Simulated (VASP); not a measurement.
# Driving VASP from ASE on BAs

Do ASE scripts that read BAs from different structure formats give one answer, and do several routes find one equilibrium volume? All runs use LDA. Left out of this account: 2 further runs (self-consistent run: it stopped with no message; fields: a reference on another mesh). The start is a cell from a database of measured crystal structures.

Method: LDA; plane waves and PAW (B, As), in VASP 6.6.1.

**1. The structure**

The structure is cubic, space group F-43m (No. 216). Conventional cell: a = 4.777 Å, b = 4.777 Å, c = 4.777 Å, α = 90.00°, β = 90.00°, γ = 90.00°. Nearest to B lie 4 As at 2.07 Å. Nearest to As lie 4 B at 2.07 Å. Farther neighbours are not listed.

**2. Total energy, forces and stress (LDA, through ASE)**

A single point through ASE, with the structure read from an extended xyz file.

run.py

```python
import numpy as np
from ase.calculators.vasp import Vasp
from ase.io import read
from ase.dft.bandgap import bandgap

atoms = read('BAs.xyz')

calc = Vasp(
    xc='lda',
    pp='LDA',
    prec='Accurate',
    encut=420,
    ediff=1e-06,
    nelm=100,
    ismear=-1,
    sigma=0.05,
    lreal=False,
    algo='Normal',
    nbands=10,
    lorbit=11,
    lwave=False,
    lcharg=False,
    kpar=2,
    isif=2,
    pp_version='64',
    setups={'B': '', 'As': ''},
    kpts=(9, 9, 9),
    gamma=True,
    txt='vasp.out',
)
atoms.calc = calc

print("energy (eV):", round(atoms.get_potential_energy(), 6))
print("Fermi level (eV):", round(calc.get_fermi_level(), 4))
print("forces (eV/A):")
print(np.round(atoms.get_forces(), 4))
print("stress (GPa, Voigt, tension positive):", np.round(atoms.get_stress() * 160.21766, 3))
gap, p1, p2 = bandgap(calc, direct=False)
print("gap on the mesh (eV):", round(gap, 4))
```

BAs.xyz

```xyz
2
Lattice="0.0000000000 2.3885000000 2.3885000000 2.3885000000 0.0000000000 2.3885000000 2.3885000000 2.3885000000 0.0000000000" Properties=species:S:1:pos:R:3 pbc="T T T"
B      0.0000000000      0.0000000000      0.0000000000
As     1.1942500000      1.1942500000      1.1942500000
```

PAW data sets: B and As (LDA family, release 64).

Run with:

```
export ASE_VASP_COMMAND="mpirun -np 2 vasp_std"
python run.py
```

The log of the run:

```text
energy (eV): -12.919719
Fermi level (eV): 6.7175
forces (eV/A):
[[-0.  0.  0.]
 [ 0. -0. -0.]]
stress (GPa, Voigt, tension positive): [ 3.078  3.078  3.078  0.    -0.    -0.   ]
gap on the mesh (eV): 1.1691
```

Elapsed: 3.6 s, on 2 MPI ranks of AMD EPYC 9R45, shared host; peak memory 0.21 GiB.

The logs omit lines about the potential files and the build; timing stands in the text.

ASE turned this into the INCAR:

```
ENCUT = 420.000000
SIGMA = 0.050000
EDIFF = 1.00e-06
ALGO = Normal
PREC = Accurate
ISIF = 2
ISMEAR = -1
KPAR = 2
LORBIT = 11
NBANDS = 10
NELM = 100
LCHARG = .FALSE.
LWAVE = .FALSE.
LREAL = .FALSE.
```

ASE turned this into the KPOINTS:

```
KPOINTS created by Atomic Simulation Environment
0
Gamma
9 9 9
0 0 0
```

vasp.out:

```text
[banner, memory and clock lines left out]
running    2 mpi-ranks, on    1 nodes
 distrk:  each k-point on    1 cores,    2 groups
 distr:  one band on    1 cores,    1 groups

 POSCAR found type information on POSCAR B As
 POSCAR found :  2 types and       2 ions
 LDA part: xc-table for (Slater(with rela. corr.)+CA(PZ))
 , standard interpolation
 POSCAR, INCAR and KPOINTS ok, starting setup
 FFT: planning ... GRIDC
 FFT: planning ... GRID_SOFT
 FFT: planning ... GRID
 WAVECAR not read
 entering main loop
       N       E                     dE             d eps       ncg     rms          rms(c)
DAV:   1     0.817410137873E+01    0.81741E+01   -0.32887E+03   700   0.590E+02
DAV:   2    -0.130851205147E+02   -0.21259E+02   -0.20239E+02   948   0.973E+01
DAV:   3    -0.136413220972E+02   -0.55620E+00   -0.55538E+00   852   0.161E+01
DAV:   4    -0.136425732451E+02   -0.12511E-02   -0.12511E-02   830   0.867E-01
DAV:   5    -0.136425755458E+02   -0.23007E-05   -0.23001E-05   852   0.375E-02    0.501E+00
DAV:   6    -0.130123357279E+02    0.63024E+00   -0.17504E+00   740   0.569E+00    0.237E+00
DAV:   7    -0.129328497413E+02    0.79486E-01   -0.19323E-01   842   0.235E+00    0.888E-01
DAV:   8    -0.129196876914E+02    0.13162E-01   -0.24324E-02   766   0.857E-01    0.100E-01
DAV:   9    -0.129197111915E+02   -0.23500E-04   -0.71508E-04   816   0.177E-01    0.568E-02
DAV:  10    -0.129197180256E+02   -0.68341E-05   -0.84672E-05   760   0.545E-02    0.138E-02
DAV:  11    -0.129197194790E+02   -0.14534E-05   -0.15590E-06   840   0.913E-03    0.125E-02
DAV:  12    -0.129197192997E+02    0.17928E-06   -0.82343E-07   430   0.406E-03
   1 F= -.12919719E+02 E0= -.12919719E+02  d E =-.145224E-06
```

OUTCAR, selected parts (step 2):

```text
ion  position               nearest neighbor table
   1  0.000  0.000  0.000-   2 2.07   2 2.07   2 2.07   2 2.07
   2  0.250  0.250  0.250-   1 2.07   1 2.07   1 2.07   1 2.07

  LATTYP: Found a face centered cubic cell.
 ALAT       =     4.7770000000

 Subroutine GETGRP returns: Found 24 space group operations
 (whereof 24 operations were pure point group operations)

The static configuration has the point symmetry T_d .

 Found     35 irreducible k-points:

   k-points           NKPTS =     35   k-points in BZ     NKDIM =     35   number of bands    NBANDS=     10

   dimension x,y,z NGX =    24 NGY =   24 NGZ =   24
   dimension x,y,z NGXF=    48 NGYF=   48 NGZF=   48

   ENCUT  =  420.0 eV  30.87 Ry    5.56 a.u.   5.64  5.64  5.64*2*pi/ulx,y,z

   NELECT =       8.0000    total number of electrons

 k-points in reciprocal lattice and weights: KPOINTS created by Atomic Simulation Env
   0.00000000  0.00000000  0.00000000       0.001
   0.11111111  0.00000000  0.00000000       0.011
   0.22222222  0.00000000  0.00000000       0.011
   0.33333333  0.00000000  0.00000000       0.011
   0.44444444  0.00000000  0.00000000       0.011
   0.11111111  0.11111111  0.00000000       0.008
   0.22222222  0.11111111  0.00000000       0.033
   0.33333333  0.11111111  0.00000000       0.033
   0.44444444  0.11111111  0.00000000       0.033
[...]
-0.33333333  0.44444444  0.11111111       0.033
  -0.33333333  0.44444444  0.22222222       0.033

 average (electrostatic) potential at core
       1 -31.9499       2 -51.9948

 E-fermi :   6.7175

 k-point     1 :       0.0000    0.0000    0.0000
  band No.  band energies     occupation
      1      -9.2195      2.00000
      2       6.1574      1.99997
      3       6.1574      1.99997
      4       6.1574      1.99997
      5       9.4065      0.00000
      6       9.4065      0.00000
      7       9.4065      0.00000
      8      10.8502      0.00000
      9      15.5137      0.00000
    ...

 k-point     2 :       0.1111    0.0000    0.0000
  band No.  band energies     occupation
      1      -9.0176      2.00000
      2       4.5215      2.00000
      3       5.7968      2.00000
      4       5.7968      2.00000
      5       9.5386      0.00000
      6       9.8801      0.00000
      7       9.8801      0.00000
      8      11.8796      0.00000
      9      16.2898      0.00000
    ...

 k-point     3 :       0.2222    0.0000    0.0000
  band No.  band energies     occupation
      1      -8.4252      2.00000
      2       1.8834      2.00000
      3       5.1578      2.00000
      4       5.1578      2.00000
      5       9.2813      0.00000
      6      10.6453      0.00000
      7      10.6453      0.00000
      8      13.5995      0.00000
      9      17.2546      0.00000
    ...

  Total       -0.5236011     -0.5236011     -0.5236011      0.0000000     -0.0000000      0.0000000
  in kB      -30.7826047    -30.7826047    -30.7826047      0.0000000     -0.0000000      0.0000000
  external PRESSURE =     -30.7826047 kB  Pullay stress =       0.0000000 kB

  energy-cutoff  :      420.00
  volume of cell :       27.25
      direct lattice vectors                 reciprocal lattice vectors
     0.000000000  2.388500000  2.388500000    -0.209336404  0.209336404  0.209336404
     2.388500000  0.000000000  2.388500000     0.209336404 -0.209336404  0.209336404
     2.388500000  2.388500000  0.000000000     0.209336404  0.209336404 -0.209336404

 POSITION                                       TOTAL-FORCE (eV/Angst)
 -----------------------------------------------------------------------------------
      0.00000      0.00000      0.00000        -0.000000      0.000000      0.000000
      1.19425      1.19425      1.19425         0.000000     -0.000000     -0.000000
 -----------------------------------------------------------------------------------
    total drift:                                0.000000      0.000000      0.000000

  FREE ENERGIE OF THE ION-ELECTRON SYSTEM (eV)
  ---------------------------------------------------
  free  energy   TOTEN  =       -12.9197192997 eV

  energy  without entropy=      -12.9197191545  energy(sigma->0) =      -12.91971923

 total charge
# of ion       s       p       d       tot
------------------------------------------
    1        0.651   1.180   0.000   1.831
    2        1.179   1.675   0.086   2.940
--------------------------------------------------
tot          1.830   2.854   0.086   4.771

[... 3 further parts left out ...]
```

The gap is read on the k-mesh alone, so it is an upper bound where the band edges lie off the mesh. At this level the cell is under a tension of 3.1 GPa, so at these settings it is away from equilibrium.

This step gave:

```yaml
scf_cycles: 12
electrons: 8
bands: 10
irreducible_k_points: 35
symmetry_operations: 24
free_energy_toten: -12.92 eV
fermi_energy: 6.718 eV
pressure: -3.078 GPa
metallic: no
valence_top_at_k: 0, 0, 0
conduction_bottom_at_k: 0.4444, 0.4444, 0
least_direct_gap_at_k: 0, 0, 0
gap_on_the_k_mesh: 1.169 eV
least_direct_gap_on_the_k_mesh: 3.249 eV
```

The pressure is -3.08 GPa and the largest force 0.000 eV/Å, so the cell is not at a minimum at these settings.

**3. A single point (LDA, through ASE)**

System of this step: BAs. Symmetry: F-43m, No. 216, cubic system. Conventional cell: a = 4.777 Å, b = 4.777 Å, c = 4.777 Å, α = 90.00°, β = 90.00°, γ = 90.00°. Nearest to B lie 4 As at 2.07 Å. As has 4 B at 2.07 Å nearest. Farther neighbours are not listed.

The single point through ASE, with the structure read from a CIF with its space group. The file expands to the conventional cell of 8 atoms, on a 6×6×6 mesh.

run.py: that of step 2 with these lines changed.

```diff
@@ -5,3 +5,3 @@
 
-atoms = read('BAs.xyz')
+atoms = read('BAs.cif')
 
@@ -18,3 +18,3 @@
     algo='Normal',
-    nbands=10,
+    nbands=24,
     lorbit=11,
@@ -26,3 +26,3 @@
     setups={'B': '', 'As': ''},
-    kpts=(9, 9, 9),
+    kpts=(6, 6, 6),
     gamma=True,
```

BAs.cif

```cif
data_BAs
_cell_length_a 4.77700000
_cell_length_b 4.77700000
_cell_length_c 4.77700000
_cell_angle_alpha 90.00000000
_cell_angle_beta 90.00000000
_cell_angle_gamma 90.00000000
_space_group_name_H-M_alt 'F-43m'
_space_group_name_Hall 'F -4 2 3'
_space_group_IT_number 216
loop_
_space_group_symop_operation_xyz
'x,y,z'
'y,-x,-z'
'-x,-y,z'
'-y,x,-z'
'x,-y,-z'
'y,x,z'
'-x,y,-z'
'-y,-x,z'
'z,x,y'
'-z,y,-x'
'z,-x,-y'
'-z,-y,x'
'-z,x,-y'
'z,y,x'
'-z,-x,y'
'z,-y,-x'
'y,z,x'
'-x,-z,y'
'-y,z,-x'
'x,-z,-y'
'-y,-z,x'
'x,z,y'
'y,-z,-x'
'-x,z,-y'
'x,y+1/2,z+1/2'
'y,-x+1/2,-z+1/2'
'-x,-y+1/2,z+1/2'
'-y,x+1/2,-z+1/2'
'x,-y+1/2,-z+1/2'
'y,x+1/2,z+1/2'
'-x,y+1/2,-z+1/2'
'-y,-x+1/2,z+1/2'
'z,x+1/2,y+1/2'
'-z,y+1/2,-x+1/2'
'z,-x+1/2,-y+1/2'
'-z,-y+1/2,x+1/2'
'-z,x+1/2,-y+1/2'
'z,y+1/2,x+1/2'
'-z,-x+1/2,y+1/2'
'z,-y+1/2,-x+1/2'
'y,z+1/2,x+1/2'
'-x,-z+1/2,y+1/2'
'-y,z+1/2,-x+1/2'
'x,-z+1/2,-y+1/2'
'-y,-z+1/2,x+1/2'
'x,z+1/2,y+1/2'
'y,-z+1/2,-x+1/2'
'-x,z+1/2,-y+1/2'
'x+1/2,y,z+1/2'
'y+1/2,-x,-z+1/2'
'-x+1/2,-y,z+1/2'
'-y+1/2,x,-z+1/2'
'x+1/2,-y,-z+1/2'
'y+1/2,x,z+1/2'
'-x+1/2,y,-z+1/2'
'-y+1/2,-x,z+1/2'
'z+1/2,x,y+1/2'
'-z+1/2,y,-x+1/2'
'z+1/2,-x,-y+1/2'
'-z+1/2,-y,x+1/2'
'-z+1/2,x,-y+1/2'
'z+1/2,y,x+1/2'
'-z+1/2,-x,y+1/2'
'z+1/2,-y,-x+1/2'
'y+1/2,z,x+1/2'
'-x+1/2,-z,y+1/2'
'-y+1/2,z,-x+1/2'
'x+1/2,-z,-y+1/2'
'-y+1/2,-z,x+1/2'
'x+1/2,z,y+1/2'
'y+1/2,-z,-x+1/2'
'-x+1/2,z,-y+1/2'
'x+1/2,y+1/2,z'
'y+1/2,-x+1/2,-z'
'-x+1/2,-y+1/2,z'
'-y+1/2,x+1/2,-z'
'x+1/2,-y+1/2,-z'
'y+1/2,x+1/2,z'
'-x+1/2,y+1/2,-z'
'-y+1/2,-x+1/2,z'
'z+1/2,x+1/2,y'
'-z+1/2,y+1/2,-x'
'z+1/2,-x+1/2,-y'
'-z+1/2,-y+1/2,x'
'-z+1/2,x+1/2,-y'
'z+1/2,y+1/2,x'
'-z+1/2,-x+1/2,y'
'z+1/2,-y+1/2,-x'
'y+1/2,z+1/2,x'
'-x+1/2,-z+1/2,y'
'-y+1/2,z+1/2,-x'
'x+1/2,-z+1/2,-y'
'-y+1/2,-z+1/2,x'
'x+1/2,z+1/2,y'
'y+1/2,-z+1/2,-x'
'-x+1/2,z+1/2,-y'
loop_
_atom_site_label
_atom_site_type_symbol
_atom_site_symmetry_multiplicity
_atom_site_Wyckoff_symbol
_atom_site_fract_x
_atom_site_fract_y
_atom_site_fract_z
_atom_site_occupancy
B1 B 4 a 0.0000000000 0.0000000000 0.0000000000 1
As1 As 4 d 0.2500000000 0.2500000000 0.7500000000 1
```

The log of the run:

```text
energy (eV): -51.68232
Fermi level (eV): 6.7018
forces (eV/A):
[[-0. -0. -0.]
 [-0.  0. -0.]
 [ 0. -0. -0.]
 [-0.  0. -0.]
 [-0.  0.  0.]
 [ 0.  0.  0.]
 [ 0. -0.  0.]
 [ 0.  0. -0.]]
stress (GPa, Voigt, tension positive): [ 3.07  3.07  3.07  0.   -0.    0.  ]
gap on the mesh (eV): 1.1285
```

The job ended after 9.6 s (2 MPI ranks; peak memory 0.29 GiB).

The INCAR that ASE wrote:

```
ENCUT = 420.000000
SIGMA = 0.050000
EDIFF = 1.00e-06
ALGO = Normal
PREC = Accurate
ISIF = 2
ISMEAR = -1
KPAR = 2
LORBIT = 11
NBANDS = 24
NELM = 100
LCHARG = .FALSE.
LWAVE = .FALSE.
LREAL = .FALSE.
```

ASE turned this into the KPOINTS:

```
KPOINTS created by Atomic Simulation Environment
0
Gamma
6 6 6
0 0 0
```

VASP's own log, vasp.out:

```text
[banner, memory and clock lines left out]
running    2 mpi-ranks, on    1 nodes
 distrk:  each k-point on    1 cores,    2 groups
 distr:  one band on    1 cores,    1 groups

 POSCAR found type information on POSCAR B As
 POSCAR found :  2 types and       8 ions
 LDA part: xc-table for (Slater(with rela. corr.)+CA(PZ))
 , standard interpolation
 POSCAR, INCAR and KPOINTS ok, starting setup
 FFT: planning ... GRIDC
 FFT: planning ... GRID_SOFT
 FFT: planning ... GRID
 WAVECAR not read
 entering main loop
       N       E                     dE             d eps       ncg     rms          rms(c)
DAV:   1     0.780565518283E+02    0.78057E+02   -0.12012E+04   960   0.986E+02
DAV:   2    -0.482807406979E+02   -0.12634E+03   -0.11775E+03  1336   0.171E+02
DAV:   3    -0.544976509002E+02   -0.62169E+01   -0.61599E+01  1256   0.386E+01
DAV:   4    -0.545709630122E+02   -0.73312E-01   -0.73213E-01  1224   0.429E+00
DAV:   5    -0.545722124187E+02   -0.12494E-02   -0.12490E-02  1248   0.504E-01    0.100E+01
DAV:   6    -0.520446597226E+02    0.25276E+01   -0.50271E+00  1128   0.948E+00    0.484E+00
DAV:   7    -0.517358756355E+02    0.30878E+00   -0.77689E-01  1320   0.385E+00    0.169E+00
DAV:   8    -0.516827646348E+02    0.53111E-01   -0.80238E-02  1200   0.137E+00    0.268E-01
DAV:   9    -0.516822874381E+02    0.47720E-03   -0.41577E-03  1248   0.337E-01    0.946E-02
DAV:  10    -0.516823348635E+02   -0.47425E-04   -0.74754E-04  1208   0.110E-01    0.415E-02
DAV:  11    -0.516823210109E+02    0.13853E-04   -0.93003E-05  1232   0.476E-02    0.195E-02
DAV:  12    -0.516823203785E+02    0.63239E-06   -0.58554E-06  1136   0.119E-02
   1 F= -.51682320E+02 E0= -.51682320E+02  d E =-.687953E-06
```

OUTCAR, selected parts (step 3):

```text
  LATTYP: Found a simple cubic cell.
 ALAT       =     4.7770000000

The static configuration has the point symmetry T_d .

 Found     20 irreducible k-points:

   k-points           NKPTS =     20   k-points in BZ     NKDIM =     20   number of bands    NBANDS=     24

   dimension x,y,z NGX =    32 NGY =   32 NGZ =   32
   dimension x,y,z NGXF=    64 NGYF=   64 NGZF=   64

   ENCUT  =  420.0 eV  30.87 Ry    5.56 a.u.   7.98  7.98  7.98*2*pi/ulx,y,z

   NELECT =      32.0000    total number of electrons

 E-fermi :   6.7018

 k-point     1 :       0.0000    0.0000    0.0000
  band No.  band energies     occupation
    ...
     12       2.0808      2.00000
     13       2.0808      2.00000
     14       6.1569      1.99996
     15       6.1569      1.99996
     16       6.1569      1.99996
     17       7.4958      0.00000
     18       7.4958      0.00000
     19       7.4958      0.00000
     20       7.5708      0.00000
     21       7.5708      0.00000
    ...

 k-point     2 :       0.1667    0.0000    0.0000
  band No.  band energies     occupation
    ...
     12       2.2377      2.00000
     13       2.2377      2.00000
     14       5.4454      2.00000
     15       5.5335      2.00000
     16       5.5335      2.00000
     17       7.2854      0.00002
     18       8.1704      0.00000
     19       8.2505      0.00000
     20       8.2505      0.00000
     21       8.2677      0.00000
    ...

  Total       -2.0890604     -2.0890604     -2.0890604      0.0000000      0.0000000      0.0000000
  in kB      -30.7040634    -30.7040634    -30.7040634      0.0000000      0.0000000      0.0000000
  external PRESSURE =     -30.7040634 kB  Pullay stress =       0.0000000 kB

  energy-cutoff  :      420.00
  volume of cell :      109.01
      direct lattice vectors                 reciprocal lattice vectors
     4.777000000  0.000000000  0.000000000     0.209336404  0.000000000  0.000000000
     0.000000000  4.777000000  0.000000000     0.000000000  0.209336404  0.000000000
     0.000000000  0.000000000  4.777000000     0.000000000  0.000000000  0.209336404

 POSITION                                       TOTAL-FORCE (eV/Angst)
 -----------------------------------------------------------------------------------
      0.00000      0.00000      0.00000        -0.000000     -0.000000     -0.000000
      0.00000      2.38850      2.38850        -0.000000      0.000000     -0.000000
      2.38850      0.00000      2.38850         0.000000     -0.000000     -0.000000
      2.38850      2.38850      0.00000        -0.000000      0.000000     -0.000000
      1.19425      1.19425      3.58275        -0.000000      0.000000      0.000000
      1.19425      3.58275      1.19425         0.000000      0.000000      0.000000
      3.58275      3.58275      3.58275         0.000000     -0.000000      0.000000
      3.58275      1.19425      1.19425         0.000000      0.000000     -0.000000
 -----------------------------------------------------------------------------------
    total drift:                                0.000000      0.000000     -0.000000

  FREE ENERGIE OF THE ION-ELECTRON SYSTEM (eV)
  ---------------------------------------------------
  free  energy   TOTEN  =       -51.6823203785 eV

  energy  without entropy=      -51.6823196906  energy(sigma->0) =      -51.68232003

 total charge
# of ion       s       p       d       tot
------------------------------------------
    1        0.651   1.180   0.000   1.831
    2        0.651   1.180   0.000   1.831
    3        0.651   1.180   0.000   1.831
    4        0.651   1.180   0.000   1.831
    5        1.179   1.674   0.086   2.940
    6        1.179   1.674   0.086   2.940
    7        1.179   1.674   0.086   2.940
    8        1.179   1.674   0.086   2.940
--------------------------------------------------
tot          7.320  11.416   0.346  19.082

[... 1 part as in an earlier step ...]

[... 7 further parts left out ...]
```

This step gave:

```yaml
electrons: 32
bands: 24
irreducible_k_points: 20
free_energy_toten: -51.6823 eV
fermi_energy: 6.702 eV
pressure: -3.070 GPa
conduction_bottom_at_k: 0.1667, 0, 0
gap_on_the_k_mesh: 1.128 eV
least_direct_gap_on_the_k_mesh: 1.339 eV
```

The energy lies -0.43 meV an atom from the first script, since this cell and mesh sample the zone at other points.

(Part 1 of 3 ends here.)

[Lines on the potential files, build, host, timing and source positions are cut from VASP's logs without a mark.]

[Logs are printed without paths, hosts, clocks, repeated set-up lines and the standing remarks that a program may print on its own settings, such as how far it seeks lower states.]

[Hosts, paths, dates, database ids (printed as entryN), source tags and the programs' standing remarks are cut or masked in the printed files.]

[A measured line is paired with the nearest computed mode of its activity, which favours agreement.]

[In band tables of VASP the shares of atoms and orbitals are scaled to a sum of 1 inside the atoms' spheres.]
